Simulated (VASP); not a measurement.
# V5S4 (V5S4 (I4/m)) (I4/m) in VASP: single point with PBEsol

Aim: the single point of V5S4 (V5S4 (I4/m)) with PBEsol.

All numbers are computed with VASP 6.6.1; they aren't measurements. Logs are shortened: lines on timing, memory, paths and dates and some standing lists are left out, and cuts for length are marked.

## (1) The cell of the first run

The structure is tetragonal, space group I4/m (No. 87). Conventional cell: a = 8.857 Å, b = 8.857 Å, c = 3.117 Å, α = 90.00°, β = 90.00°, γ = 90.00°. Within 3.0 Å of V (site symmetry m) lie 5 S at 2.30 to 2.39 Å and 6 V at 2.60 to 2.94 Å. V (site symmetry 4/m) has 4 S at 2.48 Å and 10 V at 2.60 to 3.12 Å within 3.3 Å. Within 3.0 Å of S (site symmetry m) lie 6 V at 2.30 to 2.48 Å.

## (2) Single point, PBEsol

Contents of INCAR:

```
PREC = Accurate
ENCUT = 520
EDIFF = 1E-6
ISMEAR = -1
SIGMA = 0.05
LREAL = False
LASPH = True
NELM = 80
ALGO = Normal
ISIF = 2
LWAVE = False
LCHARG = False
GGA = PS
NBANDS = 54
KPAR = 4
```

Contents of KPOINTS:

```
Automatic mesh
0
Gamma
  13 13 13
```

Contents of POSCAR:

```
V5S4
1.0
   -4.4286635826      4.4286635826      1.5587179201
    4.4286635826     -4.4286635826      1.5587179201
    4.4286635826      4.4286635826     -1.5587179201
V S
5 4
Direct
    0.2992943004      0.6214002010      0.9206945015
    0.6214002010      0.7007056996      0.3221059006
    0.0000000000      0.0000000000      0.0000000000
    0.7007056996      0.3785997990      0.0793054985
    0.3785997990      0.2992943004      0.6778940994
    0.9377560165      0.2724474523      0.2102034688
    0.2724474523      0.0622439835      0.3346914359
    0.0622439835      0.7275525477      0.7897965312
    0.7275525477      0.9377560165      0.6653085641
```

Potentials or basis: VASP PAW PBE potentials, release 64 (V_sv, S).

Run with:

```console
cat potpaw_PBE.64/V_sv/POTCAR potpaw_PBE.64/S/POTCAR > POTCAR
mpirun -np 4 vasp_std > vasp.out
```

OUTCAR:

```text
PREC = Accurate
   ENCUT = 520
   EDIFF = 1E-6
   ISMEAR = -1
   LREAL = False
   LASPH = True
   NELM = 80
   ISIF = 2
   GGA = PS

 ion  position               nearest neighbor table
   1  0.299  0.621  0.921-   8 2.30   9 2.34   9 2.34   6 2.39   6 2.39   3 2.60   3 2.60   4 2.90
                             4 2.90
   2  0.621  0.701  0.322-   9 2.30   6 2.34   6 2.34   7 2.39   7 2.39   3 2.60   3 2.60   5 2.90
                             5 2.90
   3  0.000  0.000  0.000-   6 2.48   8 2.48   7 2.48   9 2.48   1 2.60   4 2.60   4 2.60   1 2.60
                             2 2.60   2 2.60   5 2.60   5 2.60
   4  0.701  0.379  0.079-   6 2.30   7 2.34   7 2.34   8 2.39   8 2.39   3 2.60   3 2.60   1 2.90
                             1 2.90
   5  0.379  0.299  0.678-   7 2.30   8 2.34   8 2.34   9 2.39   9 2.39   3 2.60   3 2.60   2 2.90
                             2 2.90
   6  0.938  0.272  0.210-   4 2.30   2 2.34   2 2.34   1 2.39   1 2.39   3 2.48
   7  0.272  0.062  0.335-   5 2.30   4 2.34   4 2.34   2 2.39   2 2.39   3 2.48
   8  0.062  0.728  0.790-   1 2.30   5 2.34   5 2.34   4 2.39   4 2.39   3 2.48
   9  0.728  0.938  0.665-   2 2.30   1 2.34   1 2.34   5 2.39   5 2.39   3 2.48

  LATTYP: Found a body centered tetragonal cell.
 ALAT       =     8.8573271652
 C/A-ratio  =     0.3519612387

  Lattice vectors:

 A1 = (  -4.4286635826,   4.4286635826,   1.5587179201)
 A2 = (   4.4286635826,  -4.4286635826,   1.5587179201)
 A3 = (   4.4286635826,   4.4286635826,  -1.5587179201)

Analysis of symmetry for initial positions (statically):
=====================================================================
 Subroutine PRICEL returns:
 Original cell was already a primitive cell.

 Routine SETGRP: Setting up the symmetry group for a
 body centered tetragonal supercell.

 Subroutine GETGRP returns: Found  8 space group operations
 (whereof  8 operations were pure point group operations)
 out of a pool of 16 trial point group operations.

The static configuration has the point symmetry C_4h.

Analysis of symmetry for dynamics (positions and initial velocities):
=====================================================================
 Subroutine PRICEL returns:
 Original cell was already a primitive cell.

 Routine SETGRP: Setting up the symmetry group for a
 body centered tetragonal supercell.

 Subroutine GETGRP returns: Found  8 space group operations
 (whereof  8 operations were pure point group operations)
 out of a pool of 16 trial point group operations.

The dynamic configuration has the point symmetry C_4h.

 Subroutine INISYM returns: Found  8 space group operations
 (whereof  8 operations are pure point group operations),
 and found     1 'primitive' translations

----------------------------------------------------------------------------------------

                                     Primitive cell

  volume of cell :     122.2849

  direct lattice vectors                    reciprocal lattice vectors
    -4.428663583  4.428663583  1.558717920     0.000000000  0.112900876  0.320776449
     4.428663583 -4.428663583  1.558717920     0.112900876  0.000000000  0.320776449
     4.428663583  4.428663583 -1.558717920     0.112900876  0.112900876  0.000000000

  length of vectors
     6.454124558  6.454124558  6.454124558     0.340064903  0.340064903  0.159665951

  position of ions in fractional coordinates (direct lattice)
     0.299294300  0.621400201  0.920694502
     0.621400201  0.700705700  0.322105901
     0.000000000  0.000000000  0.000000000
     0.700705700  0.378599799  0.079305498
     0.378599799  0.299294300  0.677894099
     0.937756017  0.272447452  0.210203469
     0.272447452  0.062243983  0.334691436
     0.062243983  0.727552548  0.789796531
     0.727552548  0.937756017  0.665308564

  ion indices of the primitive-cell ions
   primitive index   ion index
                 1           1
                 2           2
                 3           3
                 4           4
                 5           5
                 6           6
                 7           7
                 8           8
                 9           9

----------------------------------------------------------------------------------------

 KPOINTS: Automatic mesh

Automatic generation of k-mesh.
 Grid dimensions read from file:
 generate k-points for:   13   13   13

 Generating k-lattice:

  Cartesian coordinates                     Fractional coordinates (reciprocal lattice)
     0.000000000  0.008684683  0.024675111     0.076923077  0.000000000  0.000000000
     0.008684683  0.000000000  0.024675111     0.000000000  0.076923077  0.000000000
     0.008684683  0.008684683  0.000000000     0.000000000  0.000000000  0.076923077

  Length of vectors
     0.026158839  0.026158839  0.012281996

  Shift w.r.t. Gamma in fractional coordinates (k-lattice)
     0.000000000  0.000000000  0.000000000

 Subroutine IBZKPT returns following result:
 ===========================================

 Found    301 irreducible k-points:

 Following reciprocal coordinates:
            Coordinates               Weight
  0.000000  0.000000  0.000000      1.000000
  0.076923  0.000000 -0.000000      8.000000
  0.153846  0.000000  0.000000      8.000000
  0.230769  0.000000 -0.000000      8.000000
  0.307692  0.000000  0.000000      8.000000
  0.384615  0.000000 -0.000000      8.000000
[... 16 lines left out ...]
 -0.307692  0.076923 -0.000000      8.000000
 -0.076923  0.307692  0.000000      8.000000
 [... further k-points ...]
   k-points           NKPTS =    301   k-points in BZ     NKDIM =    301   number of bands    NBANDS=     54
   number of dos      NEDOS =    301   number of ions     NIONS =      9
   total plane-waves  NPLWV = 110592
   dimension x,y,z NGX =    48 NGY =   48 NGZ =   48
   dimension x,y,z NGXF=    96 NGYF=   96 NGZF=   96
   ions per type =               5   4
   NGX,Y,Z   is equivalent  to a cutoff of  12.36, 12.36, 12.36 a.u.
   NGXF,Y,Z  is equivalent  to a cutoff of  24.73, 24.73, 24.73 a.u.
 SYSTEM =  unknown system
   PREC   = accura    normal or accurate (medium, high low for compatibility)
   ISTART =      0    job   : 0-new  1-cont  2-samecut
   ICHARG =      2    charge: 1-file 2-atom 10-const
   ISPIN  =      1    spin polarized calculation?
   LNONCOLLINEAR =      F non collinear calculations
   LSORBIT =      F    spin-orbit coupling
   LASPH  =      T    aspherical Exc in radial PAW
   ENCUT  =  520.0 eV  38.22 Ry    6.18 a.u.  12.00 12.00 12.00*2*pi/ulx,y,z
   NELM   =     80;   NELMIN=  2; NELMDL= -5     # of ELM steps
   EDIFF  = 0.1E-05   stopping-criterion for ELM
   LREAL  =      F    real-space projection
   EDIFFG = 0.1E-04   stopping-criterion for IOM
   NSW    =      0    number of steps for IOM
   IBRION =     -1    ionic relax: 0-MD 1-quasi-New 2-CG
   NFREE  =      0    steps in history (QN), initial steepest desc. (CG)
   ISIF   =      2    stress and relaxation
   ISYM   =      2    0-nonsym 1-usesym 2-fastsym
   POTIM  = 0.5000    time-step for ionic-motion
   TEBEG  =    0.0;   TEEND  =   0.0 temperature during run
   PSTRESS=    0.0 pullay stress
   NELECT =      89.0000    total number of electrons
   NUPDOWN=      -1.0000    fix difference up-down
   EMIN   =  10.00;   EMAX   =-10.00  energy-range for DOS
   EFERMI =   0.00;   METHOD = LEGACY
   ISMEAR =    -1;   SIGMA  =   0.05  broadening in eV -4-tet -1-fermi 0-gaus
   EFERMI_NEDOS =   21; number of points for ismear=-14 and -15
   IALGO  =     38    algorithm
   IMIX   =      4    mixing-type and parameters
     AMIX     =   0.40;   BMIX     =  1.00
     AMIX_MAG =   1.60;   BMIX_MAG =  1.00
  volume/ion in A,a.u.               =      13.59        91.69
  Fermi-wavevector in a.u.,A,eV,Ry     =   1.472586  2.782783 29.504345  2.168508
  Thomas-Fermi vector in A             =   2.587582
   LORBIT       =      0    0 simple, 1 ext, 2 COOP (PROOUT), +10 PAW based schemes
   GGA     = PS    functional components
   LHFCALC =     F    Hartree Fock is set to
   AEXX    =    0.0000 exact exchange contribution
   IVDW    =     0    specifies the selected vdW correction
   LEPSILON=     F    determine dielectric tensor
   LRPA    =     F    only Hartree local field effects (RPA)
 non-spin polarized calculation
  energy-cutoff  :      520.00
  volume of cell :      122.28
 maximum number of plane-waves:      3326
   NGX = 23   NGY = 23   NGZ = 23

 number of electron      89.0000013 magnetization

 Free energy of the ion-electron system (eV)
  ---------------------------------------------------
  ext. energy  EPLUGINS =         0.00000000
  ---------------------------------------------------
  free energy    TOTEN  =       -75.10141806 eV

  energy without entropy =      -75.05549426  energy(sigma->0) =      -75.07845616

 E-fermi :  10.2290     XC(G=0): -12.2744

 val. band max:       10.2274196553   @ k =   0.3077   0.2308  -0.0769
 cond. band min:      10.2298976166   @ k =   0.4615   0.3077   0.0769
 fundamental gap:      0.0024779613
 Fermi energy:        10.2290041135

 k-point     1 :       0.0000    0.0000    0.0000
  band No.  band energies     occupation
      1     -53.9612      2.00000
      2     -53.9016      2.00000
      3     -53.8870      2.00000
      4     -53.8870      2.00000
      5     -53.7153      2.00000
      6     -28.1354      2.00000
[... 46 lines left out ...]
     53      11.7982      0.00000
     54      11.8648      0.00000

 k-point     2 :       0.0769    0.0000   -0.0000
  band No.  band energies     occupation
      1     -53.9583      2.00000
      2     -53.9009      2.00000
      3     -53.8870      2.00000
      4     -53.8864      2.00000
      5     -53.7165      2.00000
      6     -28.1450      2.00000
[... 46 lines left out ...]
     53      11.8276      0.00000
     54      11.9005      0.00000
[... 1195 lines left out ...]
     53      11.9401      0.00000
     54      12.0059      0.00000

 k-point    24 :      -0.0769    0.3077    0.0000
  band No.  band energies     occupation
      1     -53.9362      2.00000
      2     -53.8979      2.00000
      3     -53.8880      2.00000
      4     -53.8817      2.00000
      5     -53.7249      2.00000
      6     -28.1979      2.00000
[... 46 lines left out ...]
     53      11.9272      0.00000
     54      12.0329      0.00000

 [... further k-points ...]

------------------------ aborting loop because EDIFF is reached ----------------------------------------

  FORCE on cell =-STRESS in cart. coord.  units (eV):
  Direction    XX          YY          ZZ          XY          YZ          ZX
  --------------------------------------------------------------------------------------
  -------------------------------------------------------------------------------------
  Total        0.1829061      0.1829061      0.1315136      0.0000010      0.0000000     -0.0000000
  in kB        2.3964360      2.3964360      1.7230915      0.0000136      0.0000000     -0.0000000
  external PRESSURE =       2.1719879 kB  Pullay stress =       0.0000000 kB

 VOLUME and BASIS-vectors are now :
 -----------------------------------------------------------------------------
  energy-cutoff  :      520.00
  volume of cell :      122.28
      direct lattice vectors                 reciprocal lattice vectors
    -4.428663583  4.428663583  1.558717920     0.000000000  0.112900876  0.320776449
     4.428663583 -4.428663583  1.558717920     0.112900876  0.000000000  0.320776449
     4.428663583  4.428663583 -1.558717920     0.112900876  0.112900876  0.000000000

 POSITION                                       TOTAL-FORCE (eV/Angst)
 -----------------------------------------------------------------------------------
      5.50394      2.65095     -0.00000         0.002536      0.021090     -0.000000
      1.77772      1.07528      1.55872        -0.021090      0.002536     -0.000000
      0.00000      0.00000      0.00000         0.000000     -0.000000     -0.000000
     -1.07528      1.77772      1.55872        -0.002536     -0.021090     -0.000000
      2.65095      3.35338      0.00000         0.021090     -0.002536     -0.000000
     -2.01551      3.87735      1.55872         0.016082      0.008184     -0.000000
      0.55132      2.41316     -0.00000        -0.008184      0.016082      0.000000
      6.44417      0.55132      0.00000        -0.016082     -0.008184     -0.000000
      3.87735      2.01551      1.55872         0.008184     -0.016082     -0.000000
 -----------------------------------------------------------------------------------
    total drift:                                0.000000      0.000000      0.000000

  FREE ENERGIE OF THE ION-ELECTRON SYSTEM (eV)
  ---------------------------------------------------
  free  energy   TOTEN  =       -75.1014180579 eV

  energy  without entropy=      -75.0554942564  energy(sigma->0) =      -75.07845616
```

It took 7.6 min on 4 MPI ranks of Intel Xeon 6975P-C (Granite Rapids), shared host; peak memory 1.4 GiB.

What came out:

```yaml
Free_energy: -75.1014 eV
Pressure: 0.2 GPa
Largest_force: 0.021 eV/Å
```

Forces on the atoms (eV/Å):
```
V    0.003  0.021  0.000
V   -0.021  0.003  0.000
V    0.000  0.000  0.000
V   -0.003 -0.021  0.000
V    0.021 -0.003  0.000
S    0.016  0.008  0.000
S   -0.008  0.016  0.000
S   -0.016 -0.008  0.000
S    0.008 -0.016  0.000
```

Caveat: the PAW data sets were made with another functional, which shifts forces and pressure a little; the run has no spin polarisation.
